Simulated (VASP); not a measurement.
# Sn2Pt (Fm-3m) in VASP: a series of runs

Runs on Sn2Pt. Level: r2SCAN+D4. Tasks: single point.

Everything below comes from runs of VASP 6.6.1. Logs are shortened: lines on timing, memory, paths and dates and some standing lists are left out, and cuts for length are marked.

### Step 1. The cell of the first run

The structure is cubic, space group Fm-3m (No. 225). The conventional cell has a = 6.249 Å, b = 6.249 Å, c = 6.249 Å, α = 90.00°, β = 90.00°, γ = 90.00°. Within 3.6 Å of Sn (site symmetry -43m) lie 4 Pt at 2.71 Å and 6 Sn at 3.12 Å. Pt (site symmetry m-3m) has 8 Sn at 2.71 Å within 3.6 Å.

### Step 2. Single point, r2SCAN+D4

File POSCAR:

```
Sn2Pt
1.0
    0.0000000000      3.1244416042      3.1244416042
    3.1244416042      0.0000000000      3.1244416042
    3.1244416042      3.1244416042      0.0000000000
Sn Pt
2 1
Direct
    0.2500000000      0.2500000000      0.2500000000
    0.7500000000      0.7500000000      0.7500000000
    0.0000000000      0.0000000000      0.0000000000
```

File INCAR.step1:

```
SYSTEM = Sn2Pt
PREC = Accurate
ENCUT = 550
ISMEAR = 1
SIGMA = 0.1
LREAL = .FALSE.
LASPH = .TRUE.
NELM = 120
NBANDS = 26
GGA = PE
ALGO = Normal
EDIFF = 1E-5
LWAVE = .TRUE.
LCHARG = .FALSE.
GGA_COMPAT = .FALSE.
```

File INCAR.step2:

```
SYSTEM = Sn2Pt
PREC = Accurate
ENCUT = 550
EDIFF = 1E-6
ISMEAR = 1
SIGMA = 0.1
LREAL = .FALSE.
LASPH = .TRUE.
NELM = 120
ALGO = Normal
ISIF = 2
LWAVE = .FALSE.
LCHARG = .FALSE.
METAGGA = R2SCAN
LMIXTAU = .TRUE.
IVDW = 13
VDW_S6 = 1.0
VDW_S8 = 0.6018749
VDW_A1 = 0.51559235
VDW_A2 = 5.77342911
NBANDS = 26
ISTART = 1
GGA_COMPAT = .FALSE.
```

File KPOINTS:

```
regular mesh
0
G
  6 6 6
  0 0 0
```

Potentials or basis: VASP PAW PBE potentials, release 64 (Sn_d, Pt).

Run with:

```sh
cat potpaw_PBE.64/Sn_d/POTCAR potpaw_PBE.64/Pt/POTCAR > POTCAR
cp INCAR.step1 INCAR
mpirun -np 1 vasp_std > vasp.out
cp INCAR.step2 INCAR
mpirun -np 1 vasp_std > vasp.out
```

OUTCAR:

```text
SYSTEM = Sn2Pt
   PREC = Accurate
   ENCUT = 550
   EDIFF = 1E-6
   ISMEAR = 1
   LREAL = .FALSE.
   LASPH = .TRUE.
   NELM = 120
   ISIF = 2
   METAGGA = R2SCAN
   IVDW = 13
   ISTART = 1

 ion  position               nearest neighbor table
   1  0.250  0.250  0.250-   3 2.71   3 2.71   3 2.71   3 2.71   2 3.12   2 3.12   2 3.12   2 3.12
                             2 3.12   2 3.12
   2  0.750  0.750  0.750-   3 2.71   3 2.71   3 2.71   3 2.71   1 3.12   1 3.12   1 3.12   1 3.12
                             1 3.12   1 3.12
   3  0.000  0.000  0.000-   1 2.71   2 2.71   2 2.71   2 2.71   2 2.71   1 2.71   1 2.71   1 2.71

  LATTYP: Found a face centered cubic cell.
 ALAT       =     6.2488832084

  Lattice vectors:

 A1 = (   0.0000000000,   3.1244416042,   3.1244416042)
 A2 = (   3.1244416042,   0.0000000000,   3.1244416042)
 A3 = (   3.1244416042,   3.1244416042,   0.0000000000)

Analysis of symmetry for initial positions (statically):
=====================================================================
 Subroutine PRICEL returns:
 Original cell was already a primitive cell.

 Routine SETGRP: Setting up the symmetry group for a
 face centered cubic supercell.

 Subroutine GETGRP returns: Found 48 space group operations
 (whereof 48 operations were pure point group operations)
 out of a pool of 48 trial point group operations.

The static configuration has the point symmetry O_h .

Analysis of symmetry for dynamics (positions and initial velocities):
=====================================================================
 Subroutine PRICEL returns:
 Original cell was already a primitive cell.

 Routine SETGRP: Setting up the symmetry group for a
 face centered cubic supercell.

 Subroutine GETGRP returns: Found 48 space group operations
 (whereof 48 operations were pure point group operations)
 out of a pool of 48 trial point group operations.

The dynamic configuration has the point symmetry O_h .

 Subroutine INISYM returns: Found 48 space group operations
 (whereof 48 operations are pure point group operations),
 and found     1 'primitive' translations

----------------------------------------------------------------------------------------

                                     Primitive cell

  volume of cell :      61.0024

  direct lattice vectors                    reciprocal lattice vectors
     0.000000000  3.124441604  3.124441604    -0.160028595  0.160028595  0.160028595
     3.124441604  0.000000000  3.124441604     0.160028595 -0.160028595  0.160028595
     3.124441604  3.124441604  0.000000000     0.160028595  0.160028595 -0.160028595

  length of vectors
     4.418627692  4.418627692  4.418627692     0.277177657  0.277177657  0.277177657

  position of ions in fractional coordinates (direct lattice)
     0.250000000  0.250000000  0.250000000
     0.750000000  0.750000000  0.750000000
     0.000000000  0.000000000  0.000000000

  ion indices of the primitive-cell ions
   primitive index   ion index
                 1           1
                 2           2
                 3           3

----------------------------------------------------------------------------------------

 KPOINTS: regular mesh

Automatic generation of k-mesh.
 Grid dimensions read from file:
 generate k-points for:    6    6    6

 Generating k-lattice:

  Cartesian coordinates                     Fractional coordinates (reciprocal lattice)
    -0.026671432  0.026671432  0.026671432     0.166666667  0.000000000  0.000000000
     0.026671432 -0.026671432  0.026671432     0.000000000  0.166666667  0.000000000
     0.026671432  0.026671432 -0.026671432     0.000000000  0.000000000  0.166666667

  Length of vectors
     0.046196276  0.046196276  0.046196276

  Shift w.r.t. Gamma in fractional coordinates (k-lattice)
     0.000000000  0.000000000  0.000000000

 Subroutine IBZKPT returns following result:
 ===========================================

 Found     16 irreducible k-points:

 Following reciprocal coordinates:
            Coordinates               Weight
  0.000000  0.000000  0.000000      1.000000
  0.166667  0.000000  0.000000      8.000000
  0.333333  0.000000  0.000000      8.000000
  0.500000  0.000000  0.000000      4.000000
  0.166667  0.166667  0.000000      6.000000
  0.333333  0.166667  0.000000     24.000000
[... 8 lines left out ...]
 -0.333333  0.333333  0.166667     24.000000
 -0.333333  0.500000  0.166667     12.000000
   k-points           NKPTS =     16   k-points in BZ     NKDIM =     16   number of bands    NBANDS=     26
   number of dos      NEDOS =    301   number of ions     NIONS =      3
   total plane-waves  NPLWV =  46656
   dimension x,y,z NGX =    36 NGY =   36 NGZ =   36
   dimension x,y,z NGXF=    72 NGYF=   72 NGZF=   72
   ions per type =               2   1
   NGX,Y,Z   is equivalent  to a cutoff of  13.54, 13.54, 13.54 a.u.
   NGXF,Y,Z  is equivalent  to a cutoff of  27.09, 27.09, 27.09 a.u.
 SYSTEM =  Sn2Pt
   PREC   = accura    normal or accurate (medium, high low for compatibility)
   ISTART =      1    job   : 0-new  1-cont  2-samecut
   ICHARG =      0    charge: 1-file 2-atom 10-const
   ISPIN  =      1    spin polarized calculation?
   LNONCOLLINEAR =      F non collinear calculations
   LSORBIT =      F    spin-orbit coupling
   LASPH  =      T    aspherical Exc in radial PAW
   ENCUT  =  550.0 eV  40.42 Ry    6.36 a.u.   8.45  8.45  8.45*2*pi/ulx,y,z
   NELM   =    120;   NELMIN=  2; NELMDL=  0     # of ELM steps
   EDIFF  = 0.1E-05   stopping-criterion for ELM
   LREAL  =      F    real-space projection
   EDIFFG = 0.1E-04   stopping-criterion for IOM
   NSW    =      0    number of steps for IOM
   IBRION =     -1    ionic relax: 0-MD 1-quasi-New 2-CG
   NFREE  =      0    steps in history (QN), initial steepest desc. (CG)
   ISIF   =      2    stress and relaxation
   ISYM   =      2    0-nonsym 1-usesym 2-fastsym
   POTIM  = 0.5000    time-step for ionic-motion
   TEBEG  =    0.0;   TEEND  =   0.0 temperature during run
   PSTRESS=    0.0 pullay stress
   NELECT =      38.0000    total number of electrons
   NUPDOWN=      -1.0000    fix difference up-down
   EMIN   =  10.00;   EMAX   =-10.00  energy-range for DOS
   EFERMI =   0.00;   METHOD = LEGACY
   ISMEAR =     1;   SIGMA  =   0.10  broadening in eV -4-tet -1-fermi 0-gaus
   EFERMI_NEDOS =   21; number of points for ismear=-14 and -15
   IALGO  =     38    algorithm
   IMIX   =      4    mixing-type and parameters
     AMIX     =   0.40;   BMIX     =  1.00
     AMIX_MAG =   1.60;   BMIX_MAG =  1.00
  volume/ion in A,a.u.               =      20.33       137.22
  Fermi-wavevector in a.u.,A,eV,Ry     =   1.398150  2.642119 26.596969  1.954822
  Thomas-Fermi vector in A             =   2.521336
   LORBIT       =      0    0 simple, 1 ext, 2 COOP (PROOUT), +10 PAW based schemes
   METAGGA = R2SCAN    functional components
   LHFCALC =     F    Hartree Fock is set to
   AEXX    =    0.0000 exact exchange contribution
   IVDW    =    13    specifies the selected vdW correction
   LEPSILON=     F    determine dielectric tensor
   LRPA    =     F    only Hartree local field effects (RPA)
 non-spin polarized calculation
 Methfessel and Paxton  Order N= 1 SIGMA  =   0.10
  energy-cutoff  :      550.00
  volume of cell :       61.00
 maximum number of plane-waves:      1820
 NGX is ok and might be reduce to    36
   NGX = 17   NGY = 17   NGZ = 17

 number of electron      37.9999993 magnetization

 Free energy of the ion-electron system (eV)
  ---------------------------------------------------
  ext. energy  EPLUGINS =         0.00000000
  ---------------------------------------------------
  free energy    TOTEN  =      -101.97903881 eV

  energy without entropy =     -101.97677340  energy(sigma->0) =     -101.97828367

 E-fermi :  11.0558     XC(G=0): -12.5769

 val. band max:       10.7774059661   @ k =   0.1667   0.1667   0.0000
 cond. band min:      11.0889503254   @ k =   0.3333   0.1667   0.0000
 fundamental gap:      0.3115443593
 Fermi energy:        11.0557911659

 k-point     1 :       0.0000    0.0000    0.0000
  band No.  band energies     occupation
      1     -12.0558      2.00000
      2     -12.0558      2.00000
      3     -11.9171      2.00000
      4     -11.9171      2.00000
      5     -11.9171      2.00000
      6     -11.7144      2.00000
[... 18 lines left out ...]
     25      15.0893      0.00000
     26      15.0893      0.00000

 k-point     2 :       0.1667    0.0000    0.0000
  band No.  band energies     occupation
      1     -12.0226      2.00000
      2     -12.0226      2.00000
      3     -11.9125      2.00000
      4     -11.9030      2.00000
      5     -11.9030      2.00000
      6     -11.7270      2.00000
[... 18 lines left out ...]
     25      15.9961      0.00000
     26      15.9961      0.00000

 k-point     3 :       0.3333    0.0000    0.0000
  band No.  band energies     occupation
      1     -11.9321      2.00000
      2     -11.9321      2.00000
      3     -11.8857      2.00000
      4     -11.8647      2.00000
      5     -11.8647      2.00000
      6     -11.7624      2.00000
[... 18 lines left out ...]
     25      17.9842      0.00000
     26      17.9842      0.00000

 k-point     4 :       0.5000    0.0000    0.0000
  band No.  band energies     occupation
      1     -11.8445      2.00000
      2     -11.8191      2.00000
      3     -11.8191      2.00000
      4     -11.8150      2.00000
      5     -11.8150      2.00000
      6     -11.8098      2.00000
[... 18 lines left out ...]
     25      19.4369      0.00000
     26      19.6991      0.00000
[... 264 lines left out ...]
      1     -11.9853      2.00000
      2     -11.9192      2.00000
      3     -11.8391      2.00000
      4     -11.8319      2.00000
      5     -11.8159      2.00000
      6     -11.8123      2.00000
[... 18 lines left out ...]
     25      18.8870      0.00000
     26      20.1766      0.00000

 k-point    15 :      -0.3333    0.3333    0.1667
  band No.  band energies     occupation
      1     -11.9226      2.00000
      2     -11.9224      2.00000
      3     -11.8887      2.00000
      4     -11.8627      2.00000
      5     -11.8111      2.00000
      6     -11.8065      2.00000
[... 18 lines left out ...]
     25      18.3573      0.00000
     26      21.2382      0.00000

 k-point    16 :      -0.3333    0.5000    0.1667
  band No.  band energies     occupation
      1     -11.9777      2.00000
      2     -11.9277      2.00000
      3     -11.9124      2.00000
      4     -11.8411      2.00000
      5     -11.8103      2.00000
      6     -11.8038      2.00000
[... 18 lines left out ...]
     25      20.4828      0.00000
     26      21.4449      0.00000

------------------------ aborting loop because EDIFF is reached ----------------------------------------

  DFT-D4 for vdW energy calculation

  Edisp (eV):   -0.55522

  FORCE on cell =-STRESS in cart. coord.  units (eV):
  Direction    XX          YY          ZZ          XY          YZ          ZX
  --------------------------------------------------------------------------------------
  -------------------------------------------------------------------------------------
  Total       5.16048     5.16048     5.16048     0.00000     0.00000     0.00000
  in kB     135.53561   135.53561   135.53561     0.00000     0.00000     0.00000
  external pressure =      135.54 kB  Pullay stress =        0.00 kB

 VOLUME and BASIS-vectors are now :
 -----------------------------------------------------------------------------
  energy-cutoff  :      550.00
  volume of cell :       61.00
      direct lattice vectors                 reciprocal lattice vectors
     0.000000000  3.124441604  3.124441604    -0.160028595  0.160028595  0.160028595
     3.124441604  0.000000000  3.124441604     0.160028595 -0.160028595  0.160028595
     3.124441604  3.124441604  0.000000000     0.160028595  0.160028595 -0.160028595

 POSITION                                       TOTAL-FORCE (eV/Angst)
 -----------------------------------------------------------------------------------
      1.56222      1.56222      1.56222        -0.000000      0.000000     -0.000000
      4.68666      4.68666      4.68666         0.000000     -0.000000      0.000000
      0.00000      0.00000      0.00000        -0.000000     -0.000000      0.000000
 -----------------------------------------------------------------------------------
    total drift:                                0.000000      0.000000      0.000000

  FREE ENERGIE OF THE ION-ELECTRON SYSTEM (eV)
  ---------------------------------------------------
  free  energy   TOTEN  =      -102.5342629510 eV

  energy  without entropy=     -102.5319975383  energy(sigma->0) =     -102.53350781
```

Run time: 97 s. Hardware: 1 thread of Intel Xeon 6975P-C (Granite Rapids), shared host; peak memory 0.21 GiB.

Results:

| Property | Result |
| --- | --- |
| Free energy | -102.5343 eV |
| Pressure | 13.6 GPa |
| Band gap on the k mesh | zero (band 19 reaches 13.59 eV, above the bottom of band 20 at 10.36 eV) |
| Dispersion energy per atom | -0.185 eV |

Caveat: the PAW data sets were made with another functional, which shifts forces and pressure a little; spin-orbit coupling is left out, which moves the levels of the heavy elements; pairwise dispersion overbinds metals, which lowers pressure and volume.

### Step 3. Single point, r2SCAN+D4

This run uses another cell than the first one, of 20.92 Å³/atom, 1.029 times its volume.

File POSCAR:

```
Sn2Pt
1.0
    0.0000000000      3.1543423838      3.1543423838
    3.1543423838      0.0000000000      3.1543423838
    3.1543423838      3.1543423838      0.0000000000
Sn Pt
2 1
Direct
    0.2500000000      0.2500000000      0.2500000000
    0.7500000000      0.7500000000      0.7500000000
    0.0000000000      0.0000000000      0.0000000000
```

File INCAR.step1:

```
  PREC = Accurate
  ENCUT = 550
  ISMEAR = 1
  SIGMA = 0.1
  LREAL = False
  LASPH = True
  NELM = 120
  NBANDS = 26
  GGA = PE
  ALGO = Normal
  EDIFF = 1E-5
  LWAVE = True
  LCHARG = False
  GGA_COMPAT = False
```

File INCAR.step2:

```
  PREC = Accurate
  ENCUT = 550
  EDIFF = 1E-6
  ISMEAR = 1
  SIGMA = 0.1
  LREAL = False
  LASPH = True
  NELM = 120
  ALGO = Normal
  ISIF = 2
  LWAVE = False
  LCHARG = False
  METAGGA = R2SCAN
  LMIXTAU = True
  IVDW = 13
  NBANDS = 26
  VDW_S6 = 1.0
  VDW_S8 = 0.6018749
  VDW_A1 = 0.51559235
  VDW_A2 = 5.77342911
  ISTART = 1
  GGA_COMPAT = False
```

File KPOINTS:

```
Automatic mesh
0
Gamma
  6 6 6
```

Potentials or basis: VASP PAW PBE potentials, release 64 (Sn_d, Pt).

Run with:

```sh
cat potpaw_PBE.64/Sn_d/POTCAR potpaw_PBE.64/Pt/POTCAR > POTCAR
cp INCAR.step1 INCAR
mpirun -np 1 vasp_std > vasp.out
cp INCAR.step2 INCAR
mpirun -np 1 vasp_std > vasp.out
```

Run time: 1.7 min. Hardware: 1 thread of Intel Xeon 6975P-C (Granite Rapids), shared host; peak memory 0.22 GiB.

Results (log left out):

- Free energy: -102.6568 eV
- Pressure: 8.6 GPa
- Band gap on the k mesh: zero (band 19 reaches 13.05 eV, above the bottom of band 20 at 9.80 eV)
- Dispersion energy per atom: -0.181 eV

Levels at points of the mesh, in eV from the Fermi level:
```csv
k point,band 16,band 17,band 18,band 19,band 20,band 21,band 22,band 23
"(0.00, 0.00, 0.00)",-4.34,-2.59,2.52,2.52,2.52,2.75,2.75,2.75
"(0.50, 0.00, 0.00)",-4.28,-4.28,-1.01,-1.01,0.87,1.34,2.93,2.93
"(0.50, 0.50, 0.00)",-4.22,-4.18,-4.02,-4.02,-0.48,2.12,7.86,7.86
```

Caveat: the PAW data sets were made with another functional, which shifts forces and pressure a little; spin-orbit coupling is left out, which moves the levels of the heavy elements; pairwise dispersion overbinds metals, which lowers pressure and volume.
